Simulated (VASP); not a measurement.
A run of VASP 6.6.1:

The input INCAR:

```
SYSTEM = YbSn
PREC = Accurate
ENCUT = 520
EDIFF = 1E-6
ISMEAR = 1
SIGMA = 0.05
LREAL = .FALSE.
LASPH = .TRUE.
NELM = 100
ALGO = Fast
ISIF = 2
LWAVE = .FALSE.
LCHARG = .FALSE.
GGA = PE
NBANDS = 26
```

KPOINTS

```
Automatic mesh
0
G
  7 7 5
  0 0 0
```

The input POSCAR:

```
YbSn
1.0
    3.5072496300      0.0000000000      0.0000000000
    0.0000000000      3.5072496300      0.0000000000
    0.0000000000      0.0000000000      4.4000000000
Yb Sn
1 1
Direct
    0.5000000014      0.5000000014      0.5000000000
    0.0000000000      0.0000000000      0.0000000000
```

Potentials or basis: VASP PAW PBE potentials, release 64 (Yb, Sn_d).

Launch:

```console
$ cat potpaw_PBE.64/Yb/POTCAR potpaw_PBE.64/Sn_d/POTCAR > POTCAR
$ mpirun -np 1 vasp_std > vasp.out
```

Hardware: 1 thread of Intel(R) Xeon(R) 6975P-C (Granite Rapids), with other jobs on the host.

Problem. How long does it take, and how much memory?

Solution. It took 99 s on 1 thread of Intel(R) Xeon(R) 6975P-C (Granite Rapids), on a shared host, peak memory 0.21 GiB. Counts: scf iterations 56, k points 30.
